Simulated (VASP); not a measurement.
# ZrPbO3 (P4/mmm) in VASP: further runs

ZrPbO3 is run at these levels: r2SCAN; tasks: single point.

All numbers are computed with VASP 6.6.1; they aren't measurements. Logs are shortened: lines on timing, memory, paths and dates and some standing lists are left out, and cuts for length are marked.

### 1 The cell of the first run

It takes space group P4/mmm (No. 123, tetragonal). Conventional cell: a = 3.856 Å, b = 3.856 Å, c = 5.013 Å, α = 90.00°, β = 90.00°, γ = 90.00°. Zr (site symmetry 4/mmm) has 6 O at 1.93 to 2.51 Å within 2.6 Å. Within 3.6 Å of Pb (site symmetry 4/mmm) lie 12 O at 2.73 to 3.16 Å. Within 2.6 Å of O (site symmetry mmm) lie 2 Zr at 1.93 Å. Within 3.3 Å of O (site symmetry 4/mmm) lie 2 Zr at 2.51 Å and 4 Pb at 2.73 Å and 8 O at 3.16 Å.

### 2 Single point, r2SCAN

Contents of POSCAR:

```
ZrPbO3
1.0
    3.8564783272      0.0000000000      0.0000000000
    0.0000000000      3.8564783272      0.0000000000
    0.0000000000      0.0000000000      5.0134218254
Zr Pb O
1 1 3
Direct
    0.0000000000      0.0000000000      0.0000000000
    0.5000000000      0.5000000000      0.5000000000
    0.5000000000      0.0000000000      0.0000000000
    0.0000000000      0.0000000000      0.5000000000
    0.0000000000      0.5000000000      0.0000000000
```

Contents of INCAR.step1:

```
SYSTEM = ZrPbO3
  PREC = Accurate
  ENCUT = 520
  ISMEAR = 0
  SIGMA = 0.05
  LREAL = .FALSE.
  LASPH = .TRUE.
  NELM = 60
  NBANDS = 30
  GGA = PE
  ALGO = Normal
  EDIFF = 1E-4
  LWAVE = .TRUE.
  LCHARG = .FALSE.
```

Contents of INCAR.step2:

```
SYSTEM = ZrPbO3
  PREC = Accurate
  ENCUT = 520
  EDIFF = 1E-6
  ISMEAR = 0
  SIGMA = 0.05
  LREAL = .FALSE.
  LASPH = .TRUE.
  NELM = 60
  ALGO = Normal
  ISIF = 2
  LWAVE = .FALSE.
  LCHARG = .FALSE.
  METAGGA = R2SCAN
  LMIXTAU = .TRUE.
  NBANDS = 30
  ISTART = 1
```

Contents of KPOINTS:

```
Automatic mesh
0
G
  6 6 6
  0 0 0
```

Potentials or basis: VASP PAW PBE potentials, release 64 (Zr_sv, Pb_d, O).

The run is started by

```sh
cat potpaw_PBE.64/Zr_sv/POTCAR potpaw_PBE.64/Pb_d/POTCAR potpaw_PBE.64/O/POTCAR > POTCAR
cp INCAR.step1 INCAR
mpirun -np 1 vasp_std > vasp.out
cp INCAR.step2 INCAR
mpirun -np 1 vasp_std > vasp.out
```

OUTCAR:

```text
SYSTEM = ZrPbO3
   PREC = Accurate
   ENCUT = 520
   EDIFF = 1E-6
   ISMEAR = 0
   LREAL = .FALSE.
   LASPH = .TRUE.
   NELM = 60
   ISIF = 2
   METAGGA = R2SCAN
   ISTART = 1

 ion  position               nearest neighbor table
   1  0.000  0.000  0.000-   3 1.93   5 1.93   5 1.93   3 1.93   4 2.51   4 2.51   2 3.70   2 3.70
                             2 3.70   2 3.70   2 3.70   2 3.70   2 3.70   2 3.70
   2  0.500  0.500  0.500-   4 2.73   4 2.73   4 2.73   4 2.73   1 3.70   1 3.70   1 3.70   1 3.70
                             1 3.70   1 3.70   1 3.70   1 3.70
   3  0.500  0.000  0.000-   1 1.93   1 1.93
   4  0.000  0.000  0.500-   1 2.51   1 2.51   2 2.73   2 2.73   2 2.73   2 2.73
   5  0.000  0.500  0.000-   1 1.93   1 1.93

  LATTYP: Found a simple tetragonal cell.
 ALAT       =     3.8564783272
 C/A-ratio  =     1.3000000000

  Lattice vectors:

 A1 = (   3.8564783272,   0.0000000000,   0.0000000000)
 A2 = (   0.0000000000,   3.8564783272,   0.0000000000)
 A3 = (   0.0000000000,   0.0000000000,   5.0134218254)

Analysis of symmetry for initial positions (statically):
=====================================================================
 Subroutine PRICEL returns:
 Original cell was already a primitive cell.

 Routine SETGRP: Setting up the symmetry group for a
 simple tetragonal supercell.

 Subroutine GETGRP returns: Found 16 space group operations
 (whereof 16 operations were pure point group operations)
 out of a pool of 16 trial point group operations.

The static configuration has the point symmetry D_4h.

Analysis of symmetry for dynamics (positions and initial velocities):
=====================================================================
 Subroutine PRICEL returns:
 Original cell was already a primitive cell.

 Routine SETGRP: Setting up the symmetry group for a
 simple tetragonal supercell.

 Subroutine GETGRP returns: Found 16 space group operations
 (whereof 16 operations were pure point group operations)
 out of a pool of 16 trial point group operations.

The dynamic configuration has the point symmetry D_4h.

 Subroutine INISYM returns: Found 16 space group operations
 (whereof 16 operations are pure point group operations),
 and found     1 'primitive' translations

----------------------------------------------------------------------------------------

                                     Primitive cell

  volume of cell :      74.5617

  direct lattice vectors                    reciprocal lattice vectors
     3.856478327  0.000000000  0.000000000     0.259303934  0.000000000  0.000000000
     0.000000000  3.856478327  0.000000000     0.000000000  0.259303934  0.000000000
     0.000000000  0.000000000  5.013421825     0.000000000  0.000000000  0.199464564

  length of vectors
     3.856478327  3.856478327  5.013421825     0.259303934  0.259303934  0.199464564

  position of ions in fractional coordinates (direct lattice)
     0.000000000  0.000000000  0.000000000
     0.500000000  0.500000000  0.500000000
     0.500000000  0.000000000  0.000000000
     0.000000000  0.000000000  0.500000000
     0.000000000  0.500000000  0.000000000

  ion indices of the primitive-cell ions
   primitive index   ion index
                 1           1
                 2           2
                 3           3
                 4           4
                 5           5

----------------------------------------------------------------------------------------

 KPOINTS: Automatic mesh

Automatic generation of k-mesh.
 Grid dimensions read from file:
 generate k-points for:    6    6    6

 Generating k-lattice:

  Cartesian coordinates                     Fractional coordinates (reciprocal lattice)
     0.043217322  0.000000000  0.000000000     0.166666667  0.000000000  0.000000000
     0.000000000  0.043217322  0.000000000     0.000000000  0.166666667  0.000000000
     0.000000000  0.000000000  0.033244094     0.000000000  0.000000000  0.166666667

  Length of vectors
     0.043217322  0.043217322  0.033244094

  Shift w.r.t. Gamma in fractional coordinates (k-lattice)
     0.000000000  0.000000000  0.000000000

 Subroutine IBZKPT returns following result:
 ===========================================

 Found     40 irreducible k-points:

 Following reciprocal coordinates:
            Coordinates               Weight
  0.000000  0.000000  0.000000      1.000000
  0.166667  0.000000  0.000000      4.000000
  0.333333  0.000000  0.000000      4.000000
  0.500000  0.000000  0.000000      2.000000
  0.166667  0.166667  0.000000      4.000000
  0.333333  0.166667  0.000000      8.000000
[... 16 lines left out ...]
  0.333333  0.000000  0.333333      8.000000
  0.500000  0.000000  0.333333      4.000000
 [... further k-points ...]
   k-points           NKPTS =     40   k-points in BZ     NKDIM =     40   number of bands    NBANDS=     30
   number of dos      NEDOS =    301   number of ions     NIONS =      5
   total plane-waves  NPLWV =  36000
[... 37 lines left out ...]
  Fermi-wavevector in a.u.,A,eV,Ry     =   1.373158  2.594892 25.654625  1.885562
  Thomas-Fermi vector in A             =   2.498700
   LORBIT       =      0    0 simple, 1 ext, 2 COOP (PROOUT), +10 PAW based schemes
   METAGGA = R2SCAN    functional components
   LHFCALC =     F    Hartree Fock is set to
   AEXX    =    0.0000 exact exchange contribution
   IVDW    =     0    specifies the selected vdW correction
   LEPSILON=     F    determine dielectric tensor
   LRPA    =     F    only Hartree local field effects (RPA)
 non-spin polarized calculation
 Gauss-broadening in eV      SIGMA  =   0.05
  energy-cutoff  :      520.00
  volume of cell :       74.56
 maximum number of plane-waves:      2028
 NGX is ok and might be reduce to    30
   NGX = 15   NGY = 15   NGZ = 19

 number of electron      44.0000016 magnetization

 Free energy of the ion-electron system (eV)
  ---------------------------------------------------
  ext. energy  EPLUGINS =         0.00000000
  ---------------------------------------------------
  free energy    TOTEN  =      -108.52718153 eV

  energy without entropy =     -108.52718153  energy(sigma->0) =     -108.52718153

 E-fermi :   5.5500     XC(G=0): -11.3315

 val. band max:        5.2681413351   @ k =   0.5000   0.0000   0.0000
 cond. band min:       6.9958258328   @ k =   0.5000   0.0000   0.0000
 fundamental gap:      1.7276844977
 Fermi energy:         5.5499766608

 k-point     1 :       0.0000    0.0000    0.0000
  band No.  band energies     occupation
      1     -43.4486      2.00000
      2     -21.0962      2.00000
      3     -21.0962      2.00000
      4     -20.9095      2.00000
      5     -13.1057      2.00000
      6     -12.9141      2.00000
[... 22 lines left out ...]
     29      12.4358      0.00000
     30      14.5044      0.00000

 k-point     2 :       0.1667    0.0000    0.0000
  band No.  band energies     occupation
      1     -43.4454      2.00000
      2     -21.2875      2.00000
      3     -21.0919      2.00000
      4     -20.9047      2.00000
      5     -13.0082      2.00000
      6     -12.4747      2.00000
[... 22 lines left out ...]
     29      12.1175      0.00000
     30      15.3757      0.00000

 k-point     3 :       0.3333    0.0000    0.0000
  band No.  band energies     occupation
      1     -43.4389      2.00000
      2     -21.6290      2.00000
      3     -21.0832      2.00000
      4     -20.8951      2.00000
      5     -12.9664      2.00000
      6     -12.1000      2.00000
[... 22 lines left out ...]
     29      12.0211      0.00000
     30      16.3278      0.00000

 k-point     4 :       0.5000    0.0000    0.0000
  band No.  band energies     occupation
      1     -43.4356      2.00000
      2     -21.7835      2.00000
      3     -21.0789      2.00000
      4     -20.8902      2.00000
      5     -12.9496      2.00000
      6     -11.9500      2.00000
[... 616 lines left out ...]
     29      12.6719      0.00000
     30      15.8741      0.00000

 k-point    23 :       0.3333    0.0000    0.3333
  band No.  band energies     occupation
      1     -43.4388      2.00000
      2     -21.6280      2.00000
      3     -21.0829      2.00000
      4     -20.9193      2.00000
      5     -12.9732      2.00000
      6     -12.0074      2.00000
[... 22 lines left out ...]
     29      12.6541      0.00000
     30      16.3561      0.00000

 k-point    24 :       0.5000    0.0000    0.3333
  band No.  band energies     occupation
      1     -43.4355      2.00000
      2     -21.7824      2.00000
      3     -21.0785      2.00000
      4     -20.9140      2.00000
      5     -12.9701      2.00000
      6     -11.8363      2.00000
[... 22 lines left out ...]
     29      12.5834      0.00000
     30      16.2908      0.00000

 [... further k-points ...]

------------------------ aborting loop because EDIFF is reached ----------------------------------------

  FORCE on cell =-STRESS in cart. coord.  units (eV):
  Direction    XX          YY          ZZ          XY          YZ          ZX
  --------------------------------------------------------------------------------------
  -------------------------------------------------------------------------------------
  Total       11.7195396     11.7195396     -8.4960759      0.0000000      0.0000000      0.0000000
  in kB      251.8286256    251.8286256   -182.5630690      0.0000000      0.0000000      0.0000000
  external PRESSURE =     107.0313940 kB  Pullay stress =       0.0000000 kB

 VOLUME and BASIS-vectors are now :
 -----------------------------------------------------------------------------
  energy-cutoff  :      520.00
  volume of cell :       74.56
      direct lattice vectors                 reciprocal lattice vectors
     3.856478327  0.000000000  0.000000000     0.259303934  0.000000000  0.000000000
     0.000000000  3.856478327  0.000000000     0.000000000  0.259303934  0.000000000
     0.000000000  0.000000000  5.013421825     0.000000000  0.000000000  0.199464564

 POSITION                                       TOTAL-FORCE (eV/Angst)
 -----------------------------------------------------------------------------------
      0.00000      0.00000      0.00000         0.000000      0.000000      0.000000
      1.92824      1.92824      2.50671         0.000000      0.000000      0.000000
      1.92824      0.00000      0.00000         0.000000      0.000000      0.000000
      0.00000      0.00000      2.50671         0.000000      0.000000      0.000000
      0.00000      1.92824      0.00000         0.000000      0.000000      0.000000
 -----------------------------------------------------------------------------------
    total drift:                                0.000000     -0.000000      0.000000

  FREE ENERGIE OF THE ION-ELECTRON SYSTEM (eV)
  ---------------------------------------------------
  free  energy   TOTEN  =      -108.5271815278 eV

  energy  without entropy=     -108.5271815278  energy(sigma->0) =     -108.52718153
```

Run time: 3.3 min. Hardware: 1 thread of AMD EPYC 9R45 (Zen 5), shared host; peak memory 0.22 GiB.

Results:

```yaml
Free_energy: -108.5272 eV
Pressure: 10.7 GPa
Band_gap_on_the_k_mesh: 1.73 eV, direct
```

Levels at points of the mesh, in eV from the valence-band top:
```
           k point  band 18  band 19  band 20  band 21  band 22  band 23  band 24  band 25  band 26  band 27
(0.00, 0.00, 0.00)    -1.51    -1.51    -1.19    -0.36    -0.36     3.74     3.74     4.29     4.99     5.24
(0.50, 0.00, 0.00)    -1.94    -1.43    -1.25    -0.45     0.00     1.73     3.89     4.09     5.67     6.07
(0.50, 0.50, 0.00)    -3.34    -3.32    -3.32    -1.79    -0.01     3.26     5.09     5.09     5.72     7.01
(0.00, 0.00, 0.50)    -1.76    -1.76    -1.55    -0.38    -0.38     2.76     4.24     4.24     4.29     7.33
(0.50, 0.00, 0.50)    -2.53    -2.52    -1.57    -0.51    -0.16     3.15     3.56     4.54     5.25     7.25
(0.50, 0.50, 0.50)    -4.46    -2.86    -1.64    -1.64    -0.02     4.85     5.78     5.78     7.39     7.39
```

Caveat: the PAW data sets were made with another functional, which shifts forces and pressure a little; spin-orbit coupling is left out, which moves the levels of the heavy elements.

### 3 Single point, r2SCAN

POSCAR, as its differences from that of step 2:

```diff
@@ -2,5 +2,5 @@
 1.0
-    3.8564783272      0.0000000000      0.0000000000
-    0.0000000000      3.8564783272      0.0000000000
-    0.0000000000      0.0000000000      5.0134218254
+    4.3275564005      0.0000000000      0.0000000000
+    0.0000000000      4.3275564005      0.0000000000
+    0.0000000000      0.0000000000      3.9813518885
 Zr Pb O
```

Contents of INCAR.step1:

```
SYSTEM = ZrPbO3
PREC = Accurate ; ENCUT = 520
ISMEAR = 0 ; SIGMA = 0.05
LREAL = .FALSE. ; LASPH = .TRUE.
NELM = 100 ; NBANDS = 30
GGA = PE ; ALGO = Normal
EDIFF = 1E-4 ; LWAVE = .TRUE.
LCHARG = .FALSE.
```

Contents of INCAR.step2:

```
SYSTEM = ZrPbO3
PREC = Accurate ; ENCUT = 520
EDIFF = 1E-6 ; ISMEAR = 0
SIGMA = 0.05 ; LREAL = .FALSE.
LASPH = .TRUE. ; NELM = 100
ALGO = Normal ; ISIF = 2
LWAVE = .FALSE. ; LCHARG = .TRUE.
METAGGA = R2SCAN ; LMIXTAU = .TRUE.
LELF = .TRUE. ; LVHAR = .TRUE.
NBANDS = 30 ; ISTART = 1
```

Contents of KPOINTS:

```
regular mesh
0
G
  6 6 6
  0 0 0
```

Potentials or basis: VASP PAW PBE potentials, release 64 (Zr_sv, Pb_d, O).

The run is started by

```sh
cat potpaw_PBE.64/Zr_sv/POTCAR potpaw_PBE.64/Pb_d/POTCAR potpaw_PBE.64/O/POTCAR > POTCAR
cp INCAR.step1 INCAR
mpirun -np 1 vasp_std > vasp.out
cp INCAR.step2 INCAR
mpirun -np 1 vasp_std > vasp.out
```

It took 2.9 min on 1 thread of AMD EPYC 9R45 (Zen 5), shared host; peak memory 0.21 GiB.

It converged, with:

| Quantity | Value |
| --- | --- |
| Free energy | -110.0813 eV |
| Pressure | -3.6 GPa |
| Band gap on the k mesh | 2.30 eV, direct |

Stress tensor (GPa, compression positive):
```
-10.15   0.00   0.00
  0.00 -10.15   0.00
  0.00   0.00   9.57
```

Levels at points of the mesh, in eV from the valence-band top:
| k point | band 18 | band 19 | band 20 | band 21 | band 22 | band 23 | band 24 | band 25 | band 26 | band 27 |
| --- | --- | --- | --- | --- | --- | --- | --- | --- | --- | --- |
| (0.00, 0.00, 0.00) | -1.15 | -0.87 | -0.62 | -0.62 | -0.34 | 3.93 | 4.14 | 4.14 | 6.44 | 6.44 |
| (0.50, 0.00, 0.00) | -1.37 | -1.29 | -0.66 | -0.37 | -0.24 | 2.81 | 4.18 | 5.09 | 5.43 | 6.71 |
| (0.50, 0.50, 0.00) | -1.68 | -1.68 | -1.17 | -0.62 | -0.17 | 4.36 | 4.36 | 5.14 | 5.85 | 5.85 |
| (0.00, 0.00, 0.50) | -1.66 | -1.23 | -0.64 | -0.64 | 0.00 | 2.30 | 4.03 | 5.22 | 5.22 | 7.19 |
| (0.50, 0.00, 0.50) | -2.31 | -2.10 | -1.88 | -1.09 | 0.00 | 4.42 | 4.46 | 5.00 | 5.79 | 6.83 |
| (0.50, 0.50, 0.50) | -3.55 | -3.44 | -0.20 | -0.14 | -0.14 | 5.68 | 5.94 | 5.94 | 6.92 | 7.74 |

Caveat: the PAW data sets were made with another functional, which shifts forces and pressure a little; spin-orbit coupling is left out, which moves the levels of the heavy elements. A k mesh can miss the band edges.

### 4 Single point, r2SCAN

POSCAR, as its differences from that of step 3:

```diff
@@ -2,5 +2,5 @@
 1.0
-    4.3275564005      0.0000000000      0.0000000000
-    0.0000000000      4.3275564005      0.0000000000
-    0.0000000000      0.0000000000      3.9813518885
+    4.0773167447      0.0000000000      0.0000000000
+    0.0000000000      4.0773167447      0.0000000000
+    0.0000000000      0.0000000000      4.4850484192
 Zr Pb O
```

Contents of INCAR.step1:

```
SYSTEM = ZrPbO3
  PREC = Accurate
  ENCUT = 520
  ISMEAR = 0
  SIGMA = 0.05
  LREAL = .FALSE.
  LASPH = .TRUE.
  NELM = 80
  NBANDS = 30
  GGA = PE
  ALGO = Normal
  EDIFF = 1E-4
  LWAVE = .TRUE.
  LCHARG = .FALSE.
```

Contents of INCAR.step2:

```
SYSTEM = ZrPbO3
  PREC = Accurate
  ENCUT = 520
  EDIFF = 1E-6
  ISMEAR = 0
  SIGMA = 0.05
  LREAL = .FALSE.
  LASPH = .TRUE.
  NELM = 80
  ALGO = Normal
  ISIF = 2
  LWAVE = .FALSE.
  LCHARG = .FALSE.
  METAGGA = R2SCAN
  LMIXTAU = .TRUE.
  NBANDS = 30
  ISTART = 1
```

KPOINTS is that of step 3.

The run is started by

```sh
cat potpaw_PBE.64/Zr_sv/POTCAR potpaw_PBE.64/Pb_d/POTCAR potpaw_PBE.64/O/POTCAR > POTCAR
cp INCAR.step1 INCAR
mpirun -np 1 vasp_std > vasp.out
cp INCAR.step2 INCAR
mpirun -np 1 vasp_std > vasp.out
```

Wall time 6.3 min (1 thread of Intel Xeon 6975P-C, shared host); peak memory 0.24 GiB.

The run converged. Its results:

- Free energy: -110.0672 eV
- Pressure: -3.2 GPa
- Band gap on the k mesh: 2.39 eV, indirect (least direct gap 2.48 eV)

Stress tensor (GPa, compression positive):
```
  2.35   0.00   0.00
  0.00   2.35   0.00
  0.00   0.00 -14.20
```

Levels at points of the mesh, in eV from the valence-band top:
```csv
k point,band 19,band 20,band 21,band 22,band 23,band 24,band 25,band 26
"(0.00, 0.00, 0.00)",-1.09,-0.76,-0.53,-0.53,3.92,3.92,4.15,6.08
"(0.50, 0.00, 0.00)",-1.41,-0.80,-0.58,-0.09,2.39,4.00,4.98,5.47
"(0.50, 0.50, 0.00)",-2.46,-2.44,-1.30,0.00,4.07,4.88,4.88,6.40
"(0.00, 0.00, 0.50)",-1.39,-0.58,-0.55,-0.55,2.88,4.16,5.00,5.00
"(0.50, 0.00, 0.50)",-1.66,-1.66,-0.86,-0.16,4.14,4.51,4.84,5.39
"(0.50, 0.50, 0.50)",-3.30,-0.39,-0.39,-0.01,5.71,5.80,5.80,7.16
```

Caveat: the PAW data sets were made with another functional, which shifts forces and pressure a little; spin-orbit coupling is left out, which moves the levels of the heavy elements. A k mesh can miss the band edges.

### 5 Overview

| cell | gap on the mesh (eV) | pressure (GPa) |
| --- | --- | --- |
| a = 3.856, b = 3.856, c = 5.013 Å, 5 atoms | 1.73 | 10.7 |
| a = 4.328, b = 4.328, c = 3.981 Å, 5 atoms | 2.30 | -3.6 |
| a = 4.077, b = 4.077, c = 4.485 Å, 5 atoms | 2.39 | -3.2 |

Alike in all rows: task single point; level r2SCAN; potentials or basis VASP PAW PBE potentials, release 64 (Zr_sv, Pb_d, O); no spin polarisation; k mesh 6 × 6 × 6; cutoff (eV) 520; smearing gaussian 0.05 eV.

Caveats: the PAW data sets were made with another functional, which shifts forces and pressure a little; spin-orbit coupling is left out, which moves the levels of the heavy elements.

Total energies depend on the potentials used, so only differences within one code and one set of settings carry meaning.
